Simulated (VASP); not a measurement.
# ZrBeB (P-6m2) in VASP: a series of runs

The runs below take ZrBeB through single point, with PBEsol.

All numbers are computed with VASP 6.6.1; they aren't measurements. Logs are shortened: lines on timing, memory, paths and dates and some standing lists are left out, and cuts for length are marked.

## 1. The cell of the first run

Symmetry: P-6m2, No. 187, hexagonal system. The conventional cell has a = 3.191 Å, b = 3.191 Å, c = 3.244 Å, α = 90.00°, β = 90.00°, γ = 120.00°. Within 3.3 Å of Zr (site symmetry -6m2) lie 6 Be at 2.45 Å and 6 B at 2.45 Å and 8 Zr at 3.19 to 3.24 Å. Be (site symmetry -6m2) has 3 B at 1.84 Å and 6 Zr at 2.45 Å within 2.5 Å. Within 2.5 Å of B (site symmetry -6m2) lie 3 Be at 1.84 Å and 6 Zr at 2.45 Å.

## 2. Single point, PBEsol (equal strain along all axes, cell held: -6.0 %)

The input, INCAR:

```
PREC = Accurate
ENCUT = 520
EDIFF = 1E-6
ISMEAR = 0
SIGMA = 0.1
LREAL = False
LASPH = True
NELM = 60
ALGO = Normal
ISIF = 2
LWAVE = False
LCHARG = False
GGA = PS
NBANDS = 16
```

The input, KPOINTS:

```
Automatic mesh
0
Gamma
  15 15 12
```

The input, POSCAR:

```
ZrBeB
1.0
    3.1913362376      0.0000000000      0.0000000000
   -1.5956681188      2.7637782538      0.0000000000
    0.0000000000      0.0000000000      3.2438912679
Zr Be B
1 1 1
Direct
    0.0000000000      0.0000000000      0.0000000000
    0.3333333333      0.6666666667      0.5000000000
    0.6666666667      0.3333333333      0.5000000000
```

Potentials or basis: VASP PAW PBE potentials, release 64 (Zr_sv, Be, B).

On the command line:

```console
$ cat potpaw_PBE.64/Zr_sv/POTCAR potpaw_PBE.64/Be/POTCAR potpaw_PBE.64/B/POTCAR > POTCAR
$ mpirun -np 1 vasp_std > vasp.out
```

OUTCAR:

```text
PREC = Accurate
   ENCUT = 520
   EDIFF = 1E-6
   ISMEAR = 0
   LREAL = False
   LASPH = True
   NELM = 60
   ISIF = 2
   GGA = PS

 ion  position               nearest neighbor table
   1  0.000  0.000  0.000-   2 2.45   3 2.45   2 2.45   3 2.45   3 2.45   3 2.45   2 2.45   2 2.45
                             3 2.45   3 2.45   2 2.45   2 2.45
   2  0.333  0.667  0.500-   3 1.84   3 1.84   3 1.84   1 2.45   1 2.45   1 2.45   1 2.45   1 2.45
                             1 2.45
   3  0.667  0.333  0.500-   2 1.84   2 1.84   2 1.84   1 2.45   1 2.45   1 2.45   1 2.45   1 2.45
                             1 2.45

  LATTYP: Found a hexagonal cell.
 ALAT       =     3.1913362376
 C/A-ratio  =     1.0164680329

  Lattice vectors:

 A1 = (   3.1913362376,   0.0000000000,   0.0000000000)
 A2 = (  -1.5956681188,   2.7637782538,   0.0000000000)
 A3 = (   0.0000000000,   0.0000000000,   3.2438912679)

Analysis of symmetry for initial positions (statically):
=====================================================================
 Subroutine PRICEL returns:
 Original cell was already a primitive cell.

 Routine SETGRP: Setting up the symmetry group for a
 hexagonal supercell.

 Subroutine GETGRP returns: Found 12 space group operations
 (whereof 12 operations were pure point group operations)
 out of a pool of 24 trial point group operations.

The static configuration has the point symmetry D_3h.

Analysis of symmetry for dynamics (positions and initial velocities):
=====================================================================
 Subroutine PRICEL returns:
 Original cell was already a primitive cell.

 Routine SETGRP: Setting up the symmetry group for a
 hexagonal supercell.

 Subroutine GETGRP returns: Found 12 space group operations
 (whereof 12 operations were pure point group operations)
 out of a pool of 24 trial point group operations.

The dynamic configuration has the point symmetry D_3h.

 Subroutine INISYM returns: Found 12 space group operations
 (whereof 12 operations are pure point group operations),
 and found     1 'primitive' translations

----------------------------------------------------------------------------------------

                                     Primitive cell

  volume of cell :      28.6116

  direct lattice vectors                    reciprocal lattice vectors
     3.191336238  0.000000000  0.000000000     0.313348367  0.180911764  0.000000000
    -1.595668119  2.763778254  0.000000000     0.000000000  0.361823529  0.000000000
     0.000000000  0.000000000  3.243891268     0.000000000  0.000000000  0.308271738

  length of vectors
     3.191336238  3.191336238  3.243891268     0.361823529  0.361823529  0.308271738

  position of ions in fractional coordinates (direct lattice)
     0.000000000  0.000000000  0.000000000
     0.333333333  0.666666667  0.500000000
     0.666666667  0.333333333  0.500000000

  ion indices of the primitive-cell ions
   primitive index   ion index
                 1           1
                 2           2
                 3           3

----------------------------------------------------------------------------------------

 KPOINTS: Automatic mesh

Automatic generation of k-mesh.
 Grid dimensions read from file:
 generate k-points for:   15   15   12

 Generating k-lattice:

  Cartesian coordinates                     Fractional coordinates (reciprocal lattice)
     0.020889891  0.012060784  0.000000000     0.066666667  0.000000000  0.000000000
     0.000000000  0.024121569  0.000000000     0.000000000  0.066666667  0.000000000
     0.000000000  0.000000000  0.025689312     0.000000000  0.000000000  0.083333333

  Length of vectors
     0.024121569  0.024121569  0.025689312

  Shift w.r.t. Gamma in fractional coordinates (k-lattice)
     0.000000000  0.000000000  0.000000000

 Subroutine IBZKPT returns following result:
 ===========================================

 Found    189 irreducible k-points:

 Following reciprocal coordinates:
            Coordinates               Weight
[... 52 lines left out ...]
      6       8.1139      2.00000
[... 8 lines left out ...]
     15      20.1726      0.00000
     16      20.3631      0.00000

 k-point     4 :       0.2000    0.0000    0.0000
  band No.  band energies     occupation
      1     -36.9072      2.00000
      2     -15.0776      2.00000
      3     -14.9789      2.00000
      4     -14.8064      2.00000
      5       0.9824      2.00000
      6       7.5016      2.00000
[... 8 lines left out ...]
     15      20.3299      0.00000
     16      21.1884      0.00000

 k-point     5 :       0.2667   -0.0000    0.0000
  band No.  band energies     occupation
      1     -36.8833      2.00000
      2     -15.2776      2.00000
      3     -14.9445      2.00000
      4     -14.8529      2.00000
      5       1.4873      2.00000
      6       6.8618      2.00000
[... 8 lines left out ...]
     15      20.6581      0.00000
     16      22.3367      0.00000

 k-point     6 :       0.3333    0.0000    0.0000
  band No.  band energies     occupation
      1     -36.8603      2.00000
      2     -15.4631      2.00000
      3     -14.9114      2.00000
      4     -14.8970      2.00000
      5       2.0370      2.00000
      6       6.2585      2.00000
[... 8 lines left out ...]
     15      21.5853      0.00000
     16      22.8227      0.00000
[... 267 lines left out ...]
 k-point    21 :       0.2000    0.2000    0.0000
  band No.  band energies     occupation
      1     -36.8547      2.00000
      2     -15.4209      2.00000
      3     -15.0028      2.00000
      4     -14.9034      2.00000
      5       2.2339      2.00000
      6       6.3534      2.00000
[... 8 lines left out ...]
     15      20.4168      0.00000
     16      23.9244      0.00000

 k-point    22 :       0.2667    0.2000    0.0000
  band No.  band energies     occupation
      1     -36.8377      2.00000
      2     -15.5072      2.00000
      3     -15.0870      2.00000
      4     -14.8789      2.00000
      5       2.8006      2.00000
      6       5.9389      2.00000
[... 8 lines left out ...]
     15      21.2685      0.00000
     16      23.8290      0.00000

 k-point    23 :       0.3333    0.2000    0.0000
  band No.  band energies     occupation
      1     -36.8261      2.00000
      2     -15.5611      2.00000
      3     -15.1480      2.00000
      4     -14.8622      2.00000
      5       3.3190      2.00000
      6       5.5379      2.00000
[... 8 lines left out ...]
     15      22.3823      0.00000
     16      23.7204      0.00000

 k-point    24 :       0.4000    0.2000    0.0000
  band No.  band energies     occupation
      1     -36.8220      2.00000
      2     -15.5793      2.00000
      3     -15.1703      2.00000
      4     -14.8562      2.00000
      5       3.5648      2.00000
      6       5.3339      2.00000
[... 8 lines left out ...]
     15      22.9499      0.00000
     16      23.6071      0.00000

 [... further k-points ...]

------------------------ aborting loop because EDIFF is reached ----------------------------------------

  FORCE on cell =-STRESS in cart. coord.  units (eV):
  Direction    XX          YY          ZZ          XY          YZ          ZX
  --------------------------------------------------------------------------------------
  -------------------------------------------------------------------------------------
  Total        8.5115791      8.5115791      8.1900588      0.0000000      0.0000000     -0.0000000
  in kB      476.6270341    476.6270341    458.6227069      0.0000000      0.0000000     -0.0000000
  external PRESSURE =     470.6255917 kB  Pullay stress =       0.0000000 kB

 VOLUME and BASIS-vectors are now :
 -----------------------------------------------------------------------------
  energy-cutoff  :      520.00
  volume of cell :       28.61
      direct lattice vectors                 reciprocal lattice vectors
     3.191336238  0.000000000  0.000000000     0.313348367  0.180911764  0.000000000
    -1.595668119  2.763778254  0.000000000     0.000000000  0.361823529  0.000000000
     0.000000000  0.000000000  3.243891268     0.000000000  0.000000000  0.308271738

 POSITION                                       TOTAL-FORCE (eV/Angst)
 -----------------------------------------------------------------------------------
      0.00000      0.00000      0.00000         0.000000     -0.000000      0.000000
     -0.00000      1.84252      1.62195         0.000000      0.000000      0.000000
      1.59567      0.92126      1.62195        -0.000000      0.000000      0.000000
 -----------------------------------------------------------------------------------
    total drift:                               -0.000000      0.000000      0.000000

  FREE ENERGIE OF THE ION-ELECTRON SYSTEM (eV)
  ---------------------------------------------------
  free  energy   TOTEN  =       -21.1995777596 eV

  energy  without entropy=      -21.1909498527  energy(sigma->0) =      -21.19526381
```

Run time: 30 s. Hardware: 1 thread of Intel Xeon Platinum 8488C (Sapphire Rapids), shared host; peak memory 0.21 GiB.

Results:

```
Free energy            : -21.1996 eV
Pressure               : 47.1 GPa
Band gap on the k mesh : zero (an odd number of electrons rules out a gap without spin polarisation)
```

Caveat: the cell differs from its parent crystal (equal strain along all axes, cell held: -6.0 %); the cell stands under pressure; the PAW data sets were made with another functional, which shifts forces and pressure a little.

## 3. Single point, PBEsol (equal strain along all axes, cell held: -4.0 %)

The input, INCAR:

```
ALGO     = Normal         # electronic algorithm
EDIFF    = 1E-6           # SCF threshold, eV
ENCUT    = 520            # plane-wave cutoff, eV
GGA      = PS             # functional
ISIF     = 2              # what is computed and relaxed
ISMEAR   = 0              # smearing method
LASPH    = True           # aspherical terms in the spheres
LCHARG   = True           # write CHGCAR
LELF     = True           # ELF
LREAL    = False          # projectors in reciprocal space
LVHAR    = True         
LWAVE    = False          # write WAVECAR
NBANDS   = 16             # bands
NELM     = 80             # most SCF steps
PREC     = Accurate       # precision mode
SIGMA    = 0.1            # smearing width, eV
```

The input, KPOINTS:

```
k-points
0
Gamma
  15 15 12
```

The input, POSCAR:

```
ZrBeB
1.0
    3.2592370086      0.0000000000      0.0000000000
   -1.6296185043      2.8225820464      0.0000000000
    0.0000000000      0.0000000000      3.3129102310
Zr Be B
1 1 1
Direct
    0.0000000000      0.0000000000      0.0000000000
    0.3333333333      0.6666666667      0.5000000000
    0.6666666667      0.3333333333      0.5000000000
```

Potentials or basis: VASP PAW PBE potentials, release 64 (Zr_sv, Be, B).

On the command line:

```console
$ cat potpaw_PBE.64/Zr_sv/POTCAR potpaw_PBE.64/Be/POTCAR potpaw_PBE.64/B/POTCAR > POTCAR
$ mpirun -np 1 vasp_std > vasp.out
```

Run time: 34 s. Hardware: 1 thread of Intel Xeon Platinum 8488C (Sapphire Rapids), shared host; peak memory 0.22 GiB.

The run converged. Its results:

- Free energy: -21.6342 eV
- Pressure: 28.1 GPa
- Band gap on the k mesh: zero (an odd number of electrons rules out a gap without spin polarisation)

Stress tensor (GPa, compression positive):
```
28.63  0.00  0.00
 0.00 28.63  0.00
 0.00  0.00 27.12
```

Levels at points of the mesh, in eV from the Fermi level:
```
           k point  band 4  band 5  band 6  band 7  band 8  band 9  band 10  band 11  band 12  band 13
(0.00, 0.00, 0.00)  -24.86   -9.47   -1.06   -0.97   -0.97    1.01     4.82     4.82     6.46     6.46
(0.00, 0.00, 0.50)  -24.81   -6.61   -5.11    0.91    0.91    2.01     2.01     2.37     2.37     4.96
```

Caveat: the cell differs from its parent crystal (equal strain along all axes, cell held: -4.0 %); the cell stands under pressure; the PAW data sets were made with another functional, which shifts forces and pressure a little.

## 4. Single point, PBEsol (equal strain along all axes, cell held: -2.0 %)

The input, INCAR:

```
SYSTEM = ZrBeB
PREC = Accurate
ENCUT = 520
EDIFF = 1E-6
ISMEAR = 0
SIGMA = 0.1
LREAL = .FALSE.
LASPH = .TRUE.
NELM = 100
ALGO = Normal
ISIF = 2
LWAVE = .FALSE.
LCHARG = .TRUE.
GGA = PS
LELF = .TRUE.
LVHAR = .TRUE.
NBANDS = 16
```

The input, KPOINTS:

```
Automatic mesh
0
G
  15 15 12
  0 0 0
```

The input, POSCAR:

```
ZrBeB
1.0
    3.3271377796      0.0000000000      0.0000000000
   -1.6635688898      2.8813858390      0.0000000000
    0.0000000000      0.0000000000      3.3819291942
Zr Be B
1 1 1
Direct
    0.0000000000      0.0000000000      0.0000000000
    0.3333333333      0.6666666667      0.5000000000
    0.6666666667      0.3333333333      0.5000000000
```

On the command line:

```console
$ cat potpaw_PBE.64/Zr_sv/POTCAR potpaw_PBE.64/Be/POTCAR potpaw_PBE.64/B/POTCAR > POTCAR
$ mpirun -np 1 vasp_std > vasp.out
```

Wall time 55 s (1 thread of Intel Xeon Platinum 8488C (Sapphire Rapids), shared host); peak memory 0.24 GiB.

It converged, with:

```yaml
Free_energy: -21.8790 eV
Pressure: 12.6 GPa
Band_gap_on_the_k_mesh: zero (an odd number of electrons rules out a gap without spin polarisation)
```

Stress tensor (GPa, compression positive):
```
12.94  0.00  0.00
 0.00 12.94  0.00
 0.00  0.00 12.08
```

Levels at points of the mesh, in eV from the Fermi level:
| k point | band 5 | band 6 | band 7 | band 8 | band 9 | band 10 | band 11 | band 12 |
| --- | --- | --- | --- | --- | --- | --- | --- | --- |
| (0.00, 0.00, 0.00) | -9.31 | -0.96 | -0.90 | -0.90 | 0.88 | 4.47 | 4.47 | 6.09 |
| (0.00, 0.00, 0.50) | -6.71 | -4.99 | 0.88 | 0.88 | 1.91 | 1.91 | 2.29 | 2.29 |

Caveat: the cell differs from its parent crystal (equal strain along all axes, cell held: -2.0 %); the cell stands under pressure; the PAW data sets were made with another functional, which shifts forces and pressure a little.

## 5. Single point, PBEsol

This run uses another cell than the first one, of 11.48 Å³/atom.

The input, INCAR:

```
SYSTEM = ZrBeB
ALGO     = Fast           ! electronic algorithm
EDIFF    = 1E-6           ! SCF threshold, eV
ENCUT    = 520            ! plane-wave cutoff, eV
GGA      = PS             ! functional
ISIF     = 2              ! what is computed and relaxed
ISMEAR   = 0              ! smearing method
LASPH    = .True.         ! aspherical terms in the spheres
LCHARG   = .False.        ! write CHGCAR
LREAL    = .False.        ! projectors in reciprocal space
LWAVE    = .False.        ! write WAVECAR
NBANDS   = 16             ! bands
NELM     = 60             ! most SCF steps
PREC     = Accurate       ! precision mode
SIGMA    = 0.1            ! smearing width, eV
```

The input, KPOINTS:

```
k-points
0
Gamma
  15 15 12
  0 0 0
```

The input, POSCAR:

```
ZrBeB
1.0
    3.3950385506      0.0000000000      0.0000000000
   -1.6975192753      2.9401896317      0.0000000000
    0.0000000000      0.0000000000      3.4509481573
Zr Be B
1 1 1
Direct
    0.0000000000      0.0000000000      0.0000000000
    0.3333333333      0.6666666667      0.5000000000
    0.6666666667      0.3333333333      0.5000000000
```

On the command line:

```console
$ cat potpaw_PBE.64/Zr_sv/POTCAR potpaw_PBE.64/Be/POTCAR potpaw_PBE.64/B/POTCAR > POTCAR
$ mpirun -np 1 vasp_std > vasp.out
```

Run time: 2 min. Hardware: 1 thread of Intel Xeon Platinum 8488C (Sapphire Rapids), shared host; peak memory 0.24 GiB.

The run converged. Its results:

```
Free energy            : -21.9580 eV
Pressure               : 0.3 GPa
Band gap on the k mesh : zero (an odd number of electrons rules out a gap without spin polarisation)
```

Levels at points of the mesh, in eV from the Fermi level:
```
           k point  band 6  band 7  band 8  band 9  band 10  band 11
(0.00, 0.00, 0.00)   -0.89   -0.84   -0.84    0.76     4.15     4.15
(0.00, 0.00, 0.50)   -4.88    0.83    0.83    1.80     1.80     2.20
```

Caveat: the PAW data sets were made with another functional, which shifts forces and pressure a little.

## 6. Single point, PBEsol (equal strain along all axes, cell held: +2.0 %)

The input, INCAR:

```
ALGO = Normal
EDIFF = 1E-6
ENCUT = 520
GGA = PS
ISIF = 2
ISMEAR = 0
LASPH = T
LCHARG = F
LREAL = F
LWAVE = F
NBANDS = 16
NELM = 80
PREC = Accurate
SIGMA = 0.1
```

The input, KPOINTS:

```
k-points
0
Gamma
  15 15 12
```

The input, POSCAR:

```
ZrBeB
1.0
    3.4629393216      0.0000000000      0.0000000000
   -1.7314696608      2.9989934243      0.0000000000
    0.0000000000      0.0000000000      3.5199671205
Zr Be B
1 1 1
Direct
    0.0000000000      0.0000000000      0.0000000000
    0.3333333333      0.6666666667      0.5000000000
    0.6666666667      0.3333333333      0.5000000000
```

Potentials or basis: VASP PAW PBE potentials, release 64 (Zr_sv, Be, B).

On the command line:

```console
$ cat potpaw_PBE.64/Zr_sv/POTCAR potpaw_PBE.64/Be/POTCAR potpaw_PBE.64/B/POTCAR > POTCAR
$ mpirun -np 1 vasp_std > vasp.out
```

Run time: 64 s. Hardware: 1 thread of Intel Xeon Platinum 8488C (Sapphire Rapids), shared host; peak memory 0.25 GiB.

Results (log left out):

```yaml
Free_energy: -21.8959 eV
Pressure: -9.4 GPa
Band_gap_on_the_k_mesh: zero (an odd number of electrons rules out a gap without spin polarisation)
```

Stress tensor (GPa, compression positive):
```
-9.59  0.00  0.00
 0.00 -9.59  0.00
 0.00  0.00 -8.91
```

Levels at points of the mesh, in eV from the Fermi level:
```csv
k point,band 6,band 7,band 8,band 9,band 10,band 11,band 12,band 13
"(0.00, 0.00, 0.00)",-0.82,-0.79,-0.79,0.66,3.84,3.84,5.39,5.39
"(0.00, 0.00, 0.50)",-4.76,0.78,0.78,1.70,1.70,2.11,2.11,4.00
```

Caveat: the cell differs from its parent crystal (equal strain along all axes, cell held: +2.0 %); the cell stands under tension; the PAW data sets were made with another functional, which shifts forces and pressure a little.

## 7. Summary

| cell | gap on the mesh (eV) | pressure (GPa) |
| --- | --- | --- |
| a = 3.191, b = 3.191, c = 3.244 Å, angles 90.0, 90.0, 120.0°, 3 atoms | none | 47.1 |
| a = 3.259, b = 3.259, c = 3.313 Å, angles 90.0, 90.0, 120.0°, 3 atoms | none | 28.1 |
| a = 3.327, b = 3.327, c = 3.382 Å, angles 90.0, 90.0, 120.0°, 3 atoms | none | 12.6 |
| a = 3.395, b = 3.395, c = 3.451 Å, angles 90.0, 90.0, 120.0°, 3 atoms | none | 0.3 |
| a = 3.463, b = 3.463, c = 3.520 Å, angles 90.0, 90.0, 120.0°, 3 atoms | none | -9.4 |

Alike in all rows: task single point; level PBEsol; potentials or basis VASP PAW PBE potentials, release 64 (Zr_sv, Be, B); no spin polarisation; k mesh 15 × 15 × 12; cutoff (eV) 520; smearing gaussian 0.1 eV.

Caveats: the PAW data sets were made with another functional, which shifts forces and pressure a little; the cell stands under pressure (at least some runs); the cell stands under tension (at least some runs).

Total energies depend on the potentials used, so only differences within one code and one set of settings carry meaning.
